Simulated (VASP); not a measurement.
# ScIn (P4/mmm) in VASP: further runs

ScIn is run at these levels: PBEsol; tasks: relaxation of cell and atoms.

All numbers are computed with VASP 6.6.1; they aren't measurements. Logs are shortened: lines on timing, memory, paths and dates and some standing lists are left out, and cuts for length are marked.

## (1) The cell of the first run

The structure is tetragonal, space group P4/mmm (No. 123). The conventional cell has a = 3.195 Å, b = 3.195 Å, c = 4.380 Å, α = 90.00°, β = 90.00°, γ = 90.00°. Within 4.1 Å of Sc (site symmetry 4/mmm) lie 8 In at 3.15 Å and 4 Sc at 3.19 Å. In (site symmetry 4/mmm) has 8 Sc at 3.15 Å and 4 In at 3.19 Å within 4.1 Å.

## (2) Relaxation of cell and atoms, PBEsol

INCAR reads:

```
SYSTEM = ScIn
  PREC = Accurate
  ENCUT = 600
  EDIFF = 1E-6
  ISMEAR = 0
  SIGMA = 0.05
  LREAL = .False.
  LASPH = .True.
  NELM = 80
  ALGO = Normal
  ISIF = 3
  LWAVE = .False.
  LCHARG = .False.
  GGA = PS
  IBRION = 2
  NSW = 80
  EDIFFG = -0.001
```

KPOINTS reads:

```
Automatic mesh
0
Gamma
  7 7 5
  0 0 0
```

POSCAR reads:

```
ScIn
1.0
    3.1949440000      0.0000000000      0.0000000000
    0.0000000000      3.1949440000      0.0000000000
    0.0000000000      0.0000000000      4.3797350000
Sc In
1 1
Direct
    0.0000000000      0.0000000000      0.0000000000
    0.5000000000      0.5000000000      0.5000000000
```

Potentials or basis: VASP PAW PBE potentials, release 64 (Sc_sv, In_d).

Command:

```bash
$ cat potpaw_PBE.64/Sc_sv/POTCAR potpaw_PBE.64/In_d/POTCAR > POTCAR
$ mpirun -np 1 vasp_std > vasp.out
```

OUTCAR:

```text
SYSTEM = ScIn
   PREC = Accurate
   ENCUT = 600
   EDIFF = 1E-6
   ISMEAR = 0
   LREAL = .False.
   LASPH = .True.
   NELM = 80
   ISIF = 3
   GGA = PS
   IBRION = 2
   NSW = 80
   EDIFFG = -0.001

 ion  position               nearest neighbor table
   1  0.000  0.000  0.000-   2 3.15   2 3.15   2 3.15   2 3.15   2 3.15   2 3.15   2 3.15   2 3.15

   2  0.500  0.500  0.500-   1 3.15   1 3.15   1 3.15   1 3.15   1 3.15   1 3.15   1 3.15   1 3.15

  LATTYP: Found a simple tetragonal cell.
 ALAT       =     3.1949440000
 C/A-ratio  =     1.3708331038

  Lattice vectors:

 A1 = (   3.1949440000,   0.0000000000,   0.0000000000)
 A2 = (   0.0000000000,   3.1949440000,   0.0000000000)
 A3 = (   0.0000000000,   0.0000000000,   4.3797350000)

Analysis of symmetry for initial positions (statically):
=====================================================================
 Subroutine PRICEL returns:
 Original cell was already a primitive cell.

 Routine SETGRP: Setting up the symmetry group for a
 simple tetragonal supercell.

 Subroutine GETGRP returns: Found 16 space group operations
 (whereof 16 operations were pure point group operations)
 out of a pool of 16 trial point group operations.

The static configuration has the point symmetry D_4h.

Analysis of symmetry for dynamics (positions and initial velocities):
=====================================================================
 Subroutine PRICEL returns:
 Original cell was already a primitive cell.

 Routine SETGRP: Setting up the symmetry group for a
 simple tetragonal supercell.

 Subroutine GETGRP returns: Found 16 space group operations
 (whereof 16 operations were pure point group operations)
 out of a pool of 16 trial point group operations.

The dynamic configuration has the point symmetry D_4h.

 Subroutine INISYM returns: Found 16 space group operations
 (whereof 16 operations are pure point group operations),
 and found     1 'primitive' translations

----------------------------------------------------------------------------------------

                                     Primitive cell

  volume of cell :      44.7069

  direct lattice vectors                    reciprocal lattice vectors
     3.194944000  0.000000000  0.000000000     0.312994531  0.000000000  0.000000000
[... 95 lines left out ...]
   TEBEG  =    0.0;   TEEND  =   0.0 temperature during run
   PSTRESS=    0.0 pullay stress
   NELECT =      24.0000    total number of electrons
   NUPDOWN=      -1.0000    fix difference up-down
   EMIN   =  10.00;   EMAX   =-10.00  energy-range for DOS
   EFERMI =   0.00;   METHOD = LEGACY
   ISMEAR =     0;   SIGMA  =   0.05  broadening in eV -4-tet -1-fermi 0-gaus
   EFERMI_NEDOS =   21; number of points for ismear=-14 and -15
   IALGO  =     38    algorithm
   IMIX   =      4    mixing-type and parameters
     AMIX     =   0.40;   BMIX     =  1.00
     AMIX_MAG =   1.60;   BMIX_MAG =  1.00
  volume/ion in A,a.u.               =      22.35       150.85
  Fermi-wavevector in a.u.,A,eV,Ry     =   1.330517  2.514313 24.086065  1.770276
  Thomas-Fermi vector in A             =   2.459598
   LORBIT       =      0    0 simple, 1 ext, 2 COOP (PROOUT), +10 PAW based schemes
   GGA     = PS    functional components
   LHFCALC =     F    Hartree Fock is set to
   AEXX    =    0.0000 exact exchange contribution
   IVDW    =     0    specifies the selected vdW correction
   LEPSILON=     F    determine dielectric tensor
   LRPA    =     F    only Hartree local field effects (RPA)
 conjugate gradient relaxation of ions
 non-spin polarized calculation
 Gauss-broadening in eV      SIGMA  =   0.05
  energy-cutoff  :      600.00
  volume of cell :       44.71
 maximum number of plane-waves:      1503
 NGX is ok and might be reduce to    28
   NGX = 13   NGY = 13   NGZ = 17

--------------------------------------- Ionic step        1  -------------------------------------------

 number of electron      23.9999992 magnetization

 Free energy of the ion-electron system (eV)
  ---------------------------------------------------
  ext. energy  EPLUGINS =         0.00000000
  ---------------------------------------------------
  free energy    TOTEN  =       -10.56799278 eV

  energy without entropy =      -10.56561373  energy(sigma->0) =      -10.56680326

------------------------ aborting loop because EDIFF is reached ----------------------------------------

  FORCE on cell =-STRESS in cart. coord.  units (eV):
  Direction    XX          YY          ZZ          XY          YZ          ZX
  --------------------------------------------------------------------------------------
  -------------------------------------------------------------------------------------
  Total       -0.5873617     -0.5873617     -0.9765086      0.0000000      0.0000000     -0.0000000
  in kB      -21.0495042    -21.0495042    -34.9955077      0.0000000      0.0000000     -0.0000000
  external PRESSURE =     -25.6981720 kB  Pullay stress =       0.0000000 kB
[... 275 lines left out ...]
--------------------------------------- Ionic step        9  -------------------------------------------

 number of electron      24.0000007 magnetization

 Free energy of the ion-electron system (eV)
  ---------------------------------------------------
  ext. energy  EPLUGINS =         0.00000000
  ---------------------------------------------------
  free energy    TOTEN  =       -10.58336489 eV

  energy without entropy =      -10.58048675  energy(sigma->0) =      -10.58192582

 E-fermi :   7.0446     XC(G=0): -10.9504

 val. band max:        7.0399637405   @ k =   0.4286   0.2857   0.0000
 cond. band min:       7.0627798456   @ k =   0.1429   0.0000   0.4000
 fundamental gap:      0.0228161051
 Fermi energy:         7.0445964600

 k-point     1 :       0.0000    0.0000    0.0000
  band No.  band energies     occupation
      1     -42.3804      2.00000
      2     -21.1503      2.00000
      3     -20.9646      2.00000
      4     -20.9646      2.00000
      5      -7.4771      2.00000
      6      -7.2535      2.00000
[... 433 lines left out ...]
      3     -21.1316      2.00000
      4     -20.9397      2.00000
      5      -7.3072      2.00000
      6      -7.2535      2.00000
[... 8 lines left out ...]
     15       9.3813      0.00000
     16       9.5909      0.00000

 [... further k-points ...]

------------------------ aborting loop because EDIFF is reached ----------------------------------------

  FORCE on cell =-STRESS in cart. coord.  units (eV):
  Direction    XX          YY          ZZ          XY          YZ          ZX
  --------------------------------------------------------------------------------------
  -------------------------------------------------------------------------------------
  Total       -0.0010948     -0.0010948      0.0009993      0.0000000      0.0000000      0.0000000
  in kB       -0.0406742     -0.0406742      0.0371253      0.0000000      0.0000000      0.0000000
  external PRESSURE =      -0.0147410 kB  Pullay stress =       0.0000000 kB
[... 17 lines left out ...]
  FREE ENERGIE OF THE ION-ELECTRON SYSTEM (eV)
  ---------------------------------------------------
  free  energy   TOTEN  =       -10.5833648884 eV

  energy  without entropy=      -10.5804867540  energy(sigma->0) =      -10.58192582

 reached required accuracy - stopping structural energy minimisation
```

OSZICAR:

```text
N       E                     dE             d eps       ncg     rms          rms(c)
DAV:   1     0.213324202015E+03    0.21332E+03   -0.12900E+04   960   0.206E+03
DAV:   2    -0.192928770498E-01   -0.21334E+03   -0.21176E+03   960   0.495E+02
DAV:   3    -0.114880168111E+02   -0.11469E+02   -0.11434E+02  1400   0.136E+02
DAV:   4    -0.117936650327E+02   -0.30565E+00   -0.30277E+00  1168   0.238E+01
[... 63 lines left out ...]
       N       E                     dE             d eps       ncg     rms          rms(c)
DAV:   1    -0.105833710824E+02   -0.68922E-05   -0.40175E-04  1008   0.350E-01    0.168E-02
DAV:   2    -0.105833671073E+02    0.39751E-05   -0.18704E-05  1416   0.719E-02    0.976E-03
DAV:   3    -0.105833648269E+02    0.22804E-05   -0.35311E-06  1152   0.299E-02    0.215E-03
DAV:   4    -0.105833648884E+02   -0.61438E-07   -0.70009E-07   608   0.106E-02
   9 F= -.10583365E+02 E0= -.10581926E+02  d E =-.688503E-03
```

CONTCAR:

```text
ScIn
   1.00000000000000
     3.1750835023623294    0.0000000000000000   -0.0000000000000000
     0.0000000000000000    3.1750835023623294   -0.0000000000000000
    -0.0000000000000000    0.0000000000000000    4.2778988736676187
  Sc              In
     1     1
Direct
     0.0000000000000000    0.0000000000000000    0.0000000000000000
     0.5000000000000000    0.5000000000000000    0.5000000000000000

  0.00000000E+00  0.00000000E+00  0.00000000E+00
  0.00000000E+00  0.00000000E+00  0.00000000E+00
```

Run time: 1.8 min. Hardware: 1 thread of Intel Xeon Platinum 8124M at 3.00GHz (Skylake/Cascade Lake), shared host; peak memory 0.19 GiB.

Results:

| Item | Value |
| --- | --- |
| Free energy | -10.5834 eV |
| Relaxed volume | 21.56 Å³/atom |
| Relaxed cell | a = 3.175 Å, b = 3.175 Å, c = 4.278 Å, α = 90.00°, β = 90.00°, γ = 90.00° |
| Space group after relaxing (to 0.1 Å) | P4/mmm (No. 123) |
| Energy gained by relaxing | 7.7 meV/atom |
| Ionic steps | 9 |
| Pressure after relaxing | 0.0 GPa |
| Band gap on the k mesh | zero (bands 12 and 13 overlap by 0.35 eV) |

Step by step:
```tsv
step	energy change (eV)	largest force (eV/Å)	pressure (GPa)	volume (Å³)
1	0.0000	0.0000	-2.57	44.71
2	-0.0123	0.0000	1.26	42.43
3	-0.0147	0.0000	0.09	43.05
4	-0.0152	0.0000	0.05	43.09
5	-0.0154	0.0000	0.02	43.11
6	-0.0154	0.0000	-0.01	43.12
7	-0.0154	0.0000	-0.02	43.13
8	-0.0154	0.0000	0.00	43.13
9	-0.0154	0.0000	0.00	43.13
```

Final structure:
```cif
data_structure
_symmetry_space_group_name_H-M 'P 1'
_symmetry_Int_Tables_number 1
_cell_length_a 3.1751
_cell_length_b 3.1751
_cell_length_c 4.2779
_cell_angle_alpha 90.000
_cell_angle_beta 90.000
_cell_angle_gamma 90.000
_cell_volume 43.13
loop_
_atom_site_label
_atom_site_type_symbol
_atom_site_fract_x
_atom_site_fract_y
_atom_site_fract_z
_atom_site_occupancy
Sc1 Sc 0.00000 0.00000 0.00000 1
In1 In 0.50000 0.50000 0.50000 1
```

Caveat: the PAW data sets were made with another functional, which shifts forces and pressure a little; spin-orbit coupling is left out, which moves the levels of the heavy elements.

## (3) Relaxation of cell and atoms, PBEsol, target pressure 5 GPa, at which the enthalpy is minimised

INCAR reads:

```
PREC = Accurate
ENCUT = 600
EDIFF = 1E-6
ISMEAR = 0
SIGMA = 0.05
LREAL = F
LASPH = T
NELM = 60
ALGO = Normal
ISIF = 3
LWAVE = F
LCHARG = F
GGA = PS
IBRION = 2
NSW = 80
EDIFFG = -0.001
PSTRESS = 50.0
```

KPOINTS reads:

```
Automatic mesh
0
Gamma
  7 7 5
```

POSCAR is that of step 2.

Potentials or basis: VASP PAW PBE potentials, release 64 (Sc_sv, In_d).

Command:

```bash
$ cat potpaw_PBE.64/Sc_sv/POTCAR potpaw_PBE.64/In_d/POTCAR > POTCAR
$ mpirun -np 1 vasp_std > vasp.out
```

It took 3.6 min on 1 thread of Intel Xeon Platinum 8124M at 3.00GHz (Skylake/Cascade Lake), shared host; peak memory 0.2 GiB.

The run converged. Its results:

- Free energy: -10.5473 eV
- Relaxed volume: 20.35 Å³/atom
- Relaxed cell: a = 3.111 Å, b = 3.111 Å, c = 4.206 Å, α = 90.00°, β = 90.00°, γ = 90.00°
- Space group after relaxing (to 0.1 Å): P4/mmm (No. 123)
- Energy change on relaxing (the run minimises the enthalpy): +10.3 meV/atom
- Ionic steps: 31
- Pressure after relaxing: 5.0 GPa
- Band gap on the k mesh: zero (bands 12 and 13 overlap by 0.37 eV)

Step by step:
| step | energy change (eV) | largest force (eV/Å) | pressure (GPa) | volume (Å³) |
| --- | --- | --- | --- | --- |
| 1 | 0.0000 | 0.0000 | -2.57 | 44.71 |
| 2 | 0.1484 | 0.0000 | 11.87 | 38.21 |
| 3 | 0.0212 | 0.0000 | 4.99 | 40.69 |
| 4 | 0.0237 | 0.0000 | 5.20 | 40.61 |
| 5 | 0.0192 | 0.0000 | 4.87 | 40.74 |
| 6 | 0.0184 | 0.0000 | 4.80 | 40.77 |
| 7 | 0.0203 | 0.0000 | 4.96 | 40.71 |
| 8 | 0.0205 | 0.0000 | 4.99 | 40.70 |
| 9 | 0.0209 | 0.0000 | 5.02 | 40.69 |
| 10 | 0.0207 | 0.0000 | 5.00 | 40.69 |
| 11 | 0.0206 | 0.0000 | 4.99 | 40.70 |
| 12 | 0.0205 | 0.0000 | 5.01 | 40.70 |
| 13 | 0.0202 | 0.0000 | 4.97 | 40.71 |
| 14 | 0.0204 | 0.0000 | 4.98 | 40.70 |
| 15 | 0.0205 | 0.0000 | 4.98 | 40.70 |
| 16 | 0.0205 | 0.0000 | 4.97 | 40.70 |
| 17 | 0.0205 | 0.0000 | 4.98 | 40.70 |
| 18 | 0.0205 | 0.0000 | 4.99 | 40.70 |
| 19 | 0.0205 | 0.0000 | 4.99 | 40.70 |
| 20 | 0.0205 | 0.0000 | 4.99 | 40.70 |
| 21 | 0.0205 | 0.0000 | 4.99 | 40.70 |
| 22 | 0.0205 | 0.0000 | 4.99 | 40.70 |
| 23 | 0.0205 | 0.0000 | 4.99 | 40.70 |
| 24 | 0.0205 | 0.0000 | 4.99 | 40.70 |
| 25 | 0.0205 | 0.0000 | 4.99 | 40.70 |
| 26 | 0.0205 | 0.0000 | 4.99 | 40.70 |
| 27 | 0.0205 | 0.0000 | 4.99 | 40.70 |
| 28 | 0.0205 | 0.0000 | 4.99 | 40.70 |
| 29 | 0.0205 | 0.0000 | 4.99 | 40.70 |
| 30 | 0.0205 | 0.0000 | 4.99 | 40.70 |
| 31 | 0.0207 | 0.0000 | 5.00 | 40.69 |

Final structure:
```
Sc In
1.0
     3.11057    0.00000    0.00000
     0.00000    3.11057    0.00000
     0.00000    0.00000    4.20572
Sc In
1 1
Direct
  0.00000 0.00000 0.00000
  0.50000 0.50000 0.50000
```

Levels at points of the mesh, in eV from the Fermi level:
```
           k point  band 9  band 10  band 11  band 12  band 13  band 14  band 15  band 16
(0.00, 0.00, 0.00)  -14.00    -9.11    -0.80    -0.14    -0.04     2.75     2.75     3.54
```

Caveat: the cell is relaxed towards a set pressure, so the run minimises the enthalpy, not the energy; the PAW data sets were made with another functional, which shifts forces and pressure a little; spin-orbit coupling is left out, which moves the levels of the heavy elements.

(Part 1 of 3 ends here.)

The gap in the log of VASP goes by the Fermi energy; the results here count the filled bands.